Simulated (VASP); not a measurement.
# A VASP study of GeSb2Te4 (r2SCAN + rVV10): structure first, properties next, part 2 of 2

What structure does GeSb2Te4 take at this level, and what are its properties? The start is a computed cell from the Materials Project.

VASP 6.6.1; r2SCAN with rVV10; plane waves and PAW (Ge_d, Sb, Te).

So far, gap on the k-mesh (eV): step 2 (full relaxation (r2SCAN + rVV10)) 0.279; step 3 (second relaxation) 0.279; step 6 (density of states (r2SCAN + rVV10)) 0.292.

### Step 7. Optical spectrum (r2SCAN + rVV10)

LOPTICS sums transitions from filled to empty bands. NBANDS is raised for it.

Input file INCAR:

```
SYSTEM = GeSb2Te4
PREC = Accurate
ENCUT = 410
EDIFF = 1E-06
NELM = 100
ISMEAR = 0
SIGMA = 0.05
LREAL = .FALSE.
ALGO = Normal
METAGGA = R2SCAN
LUSE_VDW = .TRUE.
IVDW_NL = 2
BPARAM = 11.95
CPARAM = 0.0093
LASPH = .TRUE.
NBANDS = 80
LORBIT = 11
LWAVE = .FALSE.
LCHARG = .FALSE.
KPAR = 4
LOPTICS = .TRUE.
NEDOS = 1500
CSHIFT = 0.1
```

Input file POSCAR:

```
GeSb2Te4
1.0
    2.1227536686      3.6767172060      0.0000000000
   -2.1227536686      3.6767172060      0.0000000000
    0.0000000000     -2.4511448040     14.0015751164
Ge Sb Te
1 2 4
Direct
    0.5714202061      0.5714202061      0.7142606182
    0.4259773897      0.4259773897      0.2779321691
    0.9972875464      0.9972875464      0.9918626392
    0.8716278502      0.8716278502      0.6148835505
    0.1334012778      0.1334012778      0.4002038333
    0.7110097043      0.7110097043      0.1330291129
    0.2892750256      0.2892750256      0.8678250768
```

Input file KPOINTS:

```
Automatic mesh
0
Gamma
9 9 9
0 0 0
```

Potentials, in the order of the species: Ge_d, Sb and Te (PBE family, release 64).

The run is started by

```bash
> mpirun -np 4 vasp_std
```

Elapsed: 9.1 min, on 4 MPI ranks of Intel Xeon 6975P-C (Granite Rapids), shared host; peak memory 6.1 GiB.

With so small a gap the low-energy part of the spectrum hangs on the few k-points near the gap and is not converged. These are independent-particle spectra without excitons or local fields, and fine structure depends on the mesh and on CSHIFT.

Numbers from this step:

```yaml
bands: 80
fermi_energy: 6.386 eV
pressure: 0.05413 GPa
```

The imaginary dielectric function has structure finer than the step of the table below, so its rows give means over 1 eV, whole bins alone (the curve runs from 0 to 25.0 eV). Peaks (eV: height): xx 1.5: 62.0; zz 1.9: 61.8.

Imaginary dielectric function against photon energy; means over each step:

| photon energy (eV) | xx | zz |
| --- | --- | --- |
| 1 | 33.4 | 23.4 |
| 2 | 44.8 | 49.1 |
| 3 | 13.7 | 20.8 |
| 4 | 5.93 | 4.55 |
| 5 | 4.17 | 2.64 |
| 6 | 4.41 | 3.10 |
| 7 | 4.55 | 4.51 |
| 8 | 3.58 | 4.32 |
| 9 | 2.19 | 2.32 |
| 10 | 1.46 | 1.53 |
| 11 | 1.12 | 1.11 |
| 12 | 0.803 | 0.775 |
| 13 | 0.685 | 0.650 |
| 14 | 0.569 | 0.508 |
| 15 | 0.476 | 0.454 |
| 16 | 0.370 | 0.356 |
| 17 | 0.246 | 0.229 |
| 18 | 0.175 | 0.171 |
| 19 | 0.130 | 0.138 |
| 20 | 0.0948 | 0.0974 |
| 21 | 0.0626 | 0.0631 |
| 22 | 0.0427 | 0.0416 |
| 23 | 0.0254 | 0.0239 |
| 24 | 0.0138 | 0.0126 |

The real dielectric function by photon energy:

| photon energy (eV) | xx | zz |
| --- | --- | --- |
| 0 | 56.3 | 43.5 |
| 1 | 41.2 | 38.3 |
| 2 | -7.57 | 7.85 |
| 3 | -12.9 | -18.7 |
| 4 | -6.12 | -9.35 |
| 5 | -2.86 | -2.78 |
| 6 | -1.00 | -0.765 |
| 7 | -0.720 | 0.0295 |
| 8 | -2.52 | -2.67 |
| 9 | -2.07 | -2.30 |
| 10 | -1.69 | -1.86 |
| 11 | -1.22 | -1.35 |
| 12 | -0.920 | -0.977 |
| 13 | -0.617 | -0.688 |
| 14 | -0.472 | -0.490 |
| 15 | -0.327 | -0.336 |
| 16 | -0.260 | -0.235 |
| 17 | -0.110 | -0.115 |
| 18 | 0.0213 | 0.0375 |
| 19 | 0.132 | 0.132 |
| 20 | 0.219 | 0.211 |
| 21 | 0.301 | 0.298 |
| 22 | 0.372 | 0.367 |
| 23 | 0.434 | 0.431 |
| 24 | 0.495 | 0.493 |

The mean of ε2 over directions passes 5 % of its top at 0.19 eV, against a least direct gap of 0.29 eV on this mesh; what lies under the gap is the tail of the broadening by CSHIFT.

### Step 8. Volume scan with r2SCAN + rVV10

An equation of state needs energies on both sides of the minimum, all on one mesh and cutoff.

Edit INCAR of step 7 so:

```diff
@@ -15,3 +15,3 @@
 LASPH = .TRUE.
-NBANDS = 80
+NBANDS = 31
 LORBIT = 11
@@ -20,4 +20,2 @@
 KPAR = 4
-LOPTICS = .TRUE.
-NEDOS = 1500
-CSHIFT = 0.1
+ISIF = 2
```

Edit POSCAR of step 7 so:

```diff
@@ -2,5 +2,5 @@
 1.0
-    2.1227536686      3.6767172060      0.0000000000
-   -2.1227536686      3.6767172060      0.0000000000
-    0.0000000000     -2.4511448040     14.0015751164
+    2.0794200060      3.6016611007      0.0000000000
+   -2.0794200060      3.6016611007      0.0000000000
+    0.0000000000     -2.4011074004     13.7157484842
 Ge Sb Te
```

Input file KPOINTS:

```
Automatic mesh
0
Gamma
6 6 6
0 0 0
```

The run is started by

```bash
> mpirun -np 4 vasp_std
```

Wall time 2.8 min (4 MPI ranks); peak memory 2.5 GiB.

The scan keeps the cell's shape and the fractional positions fixed.

Numbers from this step:

- electronic steps: 15
- bands: 31
- irreducible k points: 32
- free energy (TOTEN): -166.0733 eV
- Fermi energy: 7.200 eV
- pressure: 3.820 GPa
- valence top at k: 0, 0, 0.5
- conduction bottom at k: 0, 0, 0.5
- least direct gap at k: 0, 0, 0.5
- gap on the k-mesh: 0.1468 eV
- least direct gap on the k-mesh: 0.1468 eV

Force by atom:

| atom | x (eV/Å) | y (eV/Å) | z (eV/Å) | size |
| --- | --- | --- | --- | --- |
| Ge1 | 0.000 | 0.000 | 0.286 | 0.286 |
| Sb2 | 0.000 | 0.000 | -0.216 | 0.216 |
| Sb3 | 0.000 | 0.000 | 0.121 | 0.121 |
| Te4 | 0.000 | 0.000 | -0.327 | 0.327 |
| Te5 | 0.000 | 0.000 | 0.492 | 0.492 |
| Te6 | 0.000 | 0.000 | 0.063 | 0.063 |
| Te7 | 0.000 | 0.000 | -0.418 | 0.418 |

The pressure here is 3.82 GPa.

### Step 9. Volume scan with r2SCAN + rVV10 (run 2)

INCAR is that of step 8.

Edit POSCAR of step 8 so:

```diff
@@ -2,5 +2,5 @@
 1.0
-    2.0794200060      3.6016611007      0.0000000000
-   -2.0794200060      3.6016611007      0.0000000000
-    0.0000000000     -2.4011074004     13.7157484842
+    2.0940642913      3.6270257469      0.0000000000
+   -2.0940642913      3.6270257469      0.0000000000
+    0.0000000000     -2.4180171646     13.8123414447
 Ge Sb Te
```

KPOINTS is that of step 8.

The run is started by

```bash
> mpirun -np 4 vasp_std
```

Run time: 2.6 min. Hardware: 4 MPI ranks; peak memory 2.5 GiB.

Numbers from this step:

```yaml
free_energy_toten: -166.1598 eV
fermi_energy: 6.918 eV
pressure: 2.407 GPa
gap_on_the_k_mesh: 0.1940 eV
least_direct_gap_on_the_k_mesh: 0.1940 eV
```

Force by atom:

| atom | x (eV/Å) | y (eV/Å) | z (eV/Å) | size |
| --- | --- | --- | --- | --- |
| Ge1 | 0.000 | 0.000 | 0.190 | 0.190 |
| Sb2 | 0.000 | 0.000 | -0.140 | 0.140 |
| Sb3 | 0.000 | 0.000 | 0.078 | 0.078 |
| Te4 | 0.000 | 0.000 | -0.212 | 0.212 |
| Te5 | 0.000 | 0.000 | 0.315 | 0.315 |
| Te6 | 0.000 | 0.000 | 0.040 | 0.040 |
| Te7 | 0.000 | 0.000 | -0.270 | 0.270 |

The pressure falls from 3.82 to 2.41 GPa.

The run ends at a pressure of 2.41 GPa, with forces up to 0.31 eV/Å.

### Step 10. Volume scan with r2SCAN + rVV10 (run 3)

INCAR is that of step 9.

Edit POSCAR of step 9 so:

```diff
@@ -2,5 +2,5 @@
 1.0
-    2.0940642913      3.6270257469      0.0000000000
-   -2.0940642913      3.6270257469      0.0000000000
-    0.0000000000     -2.4180171646     13.8123414447
+    2.1085065704      3.6520405081      0.0000000000
+   -2.1085065704      3.6520405081      0.0000000000
+    0.0000000000     -2.4346936720     13.9076019821
 Ge Sb Te
```

KPOINTS is that of step 9.

The run is started by

```bash
> mpirun -np 4 vasp_std
```

It took 2.7 min on 4 MPI ranks; peak memory 2.5 GiB; 11 min of CPU time.

The pressure falls from 2.41 to 1.14 GPa.

The run ends at a pressure of 1.14 GPa, with forces up to 0.15 eV/Å.

### Step 11. Volume scan with r2SCAN + rVV10 (run 4)

INCAR is that of step 10.

Edit POSCAR of step 10 so:

```diff
@@ -2,5 +2,5 @@
 1.0
-    2.1085065704      3.6520405081      0.0000000000
-   -2.1085065704      3.6520405081      0.0000000000
-    0.0000000000     -2.4346936720     13.9076019821
+    2.1227536686      3.6767172060      0.0000000000
+   -2.1227536686      3.6767172060      0.0000000000
+    0.0000000000     -2.4511448040     14.0015751164
 Ge Sb Te
```

KPOINTS is that of step 10.

The run is started by

```bash
> mpirun -np 4 vasp_std
```

It took 2.7 min on 4 MPI ranks; peak memory 2.6 GiB; 11 min of CPU time.

The pressure falls from 1.14 to 0.00 GPa.

The run ends at a pressure of 0.00 GPa, with forces up to 0.0071 eV/Å.

### Step 12. Volume scan with r2SCAN + rVV10 (run 5)

INCAR is that of step 11.

Edit POSCAR of step 11 so:

```diff
@@ -2,5 +2,5 @@
 1.0
-    2.1227536686      3.6767172060      0.0000000000
-   -2.1227536686      3.6767172060      0.0000000000
-    0.0000000000     -2.4511448040     14.0015751164
+    2.1368120496      3.7010670362      0.0000000000
+   -2.1368120496      3.7010670362      0.0000000000
+    0.0000000000     -2.4673780241     14.0943034818
 Ge Sb Te
```

KPOINTS is that of step 11.

The run is started by

```bash
> mpirun -np 4 vasp_std
```

The job ended after 2.5 min (4 MPI ranks; peak memory 2.6 GiB).

The pressure falls from 0.00 to -1.02 GPa.

The run ends at a pressure of -1.02 GPa, with forces up to 0.14 eV/Å.

### Step 13. Volume scan with r2SCAN + rVV10 (run 6)

INCAR is that of step 12.

Edit POSCAR of step 12 so:

```diff
@@ -2,5 +2,5 @@
 1.0
-    2.1368120496      3.7010670362      0.0000000000
-   -2.1368120496      3.7010670362      0.0000000000
-    0.0000000000     -2.4673780241     14.0943034818
+    2.1506878413      3.7251006124      0.0000000000
+   -2.1506878413      3.7251006124      0.0000000000
+    0.0000000000     -2.4834004083     14.1858274975
 Ge Sb Te
```

KPOINTS is that of step 12.

The run is started by

```bash
> mpirun -np 4 vasp_std
```

Elapsed: 3 min, on 4 MPI ranks; peak memory 2.6 GiB; 12 min of CPU time.

The pressure falls from -1.02 to -1.93 GPa.

The run ends at a pressure of -1.93 GPa, with forces up to 0.28 eV/Å.

### Step 14. Volume scan with r2SCAN + rVV10 (run 7)

A prediction first. A parabola through the 6 pressures of evenly scaled cells so far, P = 0.00 -54.0 t +124 t² GPa with t = ln(V/V₁) and V₁ the volume at scale 1, gives -2.73 GPa at t = +0.0583.

INCAR is that of step 13.

Edit POSCAR of step 13 so:

```diff
@@ -2,5 +2,5 @@
 1.0
-    2.1506878413      3.7251006124      0.0000000000
-   -2.1506878413      3.7251006124      0.0000000000
-    0.0000000000     -2.4834004083     14.1858274975
+    2.1643868593      3.7488280077      0.0000000000
+   -2.1643868593      3.7488280077      0.0000000000
+    0.0000000000     -2.4992186718     14.2761855228
 Ge Sb Te
```

KPOINTS is that of step 13.

The run is started by

```bash
> mpirun -np 4 vasp_std
```

It took 3.8 min on 4 MPI ranks; peak memory 2.8 GiB.

The pressure falls from -1.93 to -2.75 GPa. The parabola predicted -2.73 GPa, +0.02 GPa off.

### Step 15. Side by side

Times are for 4 MPI ranks of Intel Xeon 6975P-C (Granite Rapids), shared host. The runs compared:

| no. | volume scale | energy above the lowest point (meV/atom) | pressure (GPa) | time | memory (GiB) |
| --- | --- | --- | --- | --- | --- |
| 1 | 0.94 | 21.93 | 3.820 | 2.8 min | 2.5 |
| 2 | 0.96 | 9.57 | 2.407 | 2.6 min | 2.5 |
| 3 | 0.98 | 2.44 | 1.140 | 2.7 min | 2.5 |
| 4 | 1 | 0 | 0.002142 | 2.7 min | 2.6 |
| 5 | 1.02 | 1.74 | -1.018 | 2.5 min | 2.6 |
| 6 | 1.04 | 7.25 | -1.930 | 3 min | 2.6 |
| 7 | 1.06 | 16.1 | -2.746 | 3.8 min | 2.8 |

### Step 16. Fit for r2SCAN + rVV10

This step: Birch-Murnaghan fit, r2SCAN with rVV10; plane waves and PAW (VASP 6.6.1).

No new run; the numbers come from the runs before.

This step gave:

| Quantity | Value |
| --- | --- |
| pressure derivative of the bulk modulus | 4.536 |
| r.m.s. error of the fit | 2.82e-6 eV/atom |
| minimum inside the sampled range | yes |
| bulk modulus | 53.39 GPa |
| equilibrium volume of the fit | 31.26 Å³/atom |

Energy above the fitted minimum against volume:

| volume (Å³/atom) | energy above the fitted minimum (eV/atom) |
| --- | --- |
| 29.35 | 0.0219 |
| 29.97 | 0.00958 |
| 30.60 | 0.00245 |
| 31.22 | 9.5e-6 |
| 31.85 | 0.00175 |
| 32.47 | 0.00726 |
| 33.10 | 0.0161 |

The fitted volume lies +0.13 % from the relaxed one. At a finite cutoff and mesh the minimum of the energy and the zero of the stress don't quite coincide, and the relaxation stops at a threshold. The atoms bear forces along the scan, since they were held; freeing them would lower the modulus.

### Step 17. What came out

| Quantity | Value |
| --- | --- |
| relaxed volume | 31.22 Å³/atom |
| relaxed conventional cell a, b, c | 4.246, 4.246, 42.005 Å; angles 90.0, 90.0, 120.0° |
| space group after relaxing, within 0.02 Å | R3m (No. 160) |
| band gap | 0.266 eV, indirect (least direct gap of that run 0.279 eV) |
| gap among the points of the DOS mesh alone, an upper bound | 0.292 eV |
| strongest peak of ε2, mean over directions | 1.86 eV |
| bulk modulus from the fit | 53.4 GPa |
| volume from the fit | 31.3 Å³/atom |

In words: With r2SCAN + rVV10, GeSb2Te4 relaxes to 31.22 Å³/atom in space group R3m (held by the symmetry of the run), has an indirect gap of 0.266 eV and has a bulk modulus of 53.4 GPa at fixed shape and positions, an upper bound. Bands along the symmetry lines (r2SCAN + rVV10): The path shows an indirect gap of 0.27 eV (valence top at Z, conduction bottom between Γ and X). The least direct gap is 0.28 eV. Spin-orbit coupling is left out, and with elements this heavy it would split and shift bands near the edges, and it can change the kind of a small gap. No search among competing phases was made, and a listed structure need not be the one stable at ambient conditions. All values are for a static lattice at zero temperature.

[Lines on the potential files, build, host, timing and source positions are cut from VASP's logs without a mark.]

[Logs are printed without paths, hosts, clocks, repeated set-up lines and the standing remarks that a program may print on its own settings, such as how far it seeks lower states.]

[Hosts, paths, dates, database ids (printed as entryN), source tags and the programs' standing remarks are cut or masked in the printed files.]

[A measured line is paired with the nearest computed mode of its activity, which favours agreement.]

[In band tables of VASP the shares of atoms and orbitals are scaled to a sum of 1 inside the atoms' spheres.]
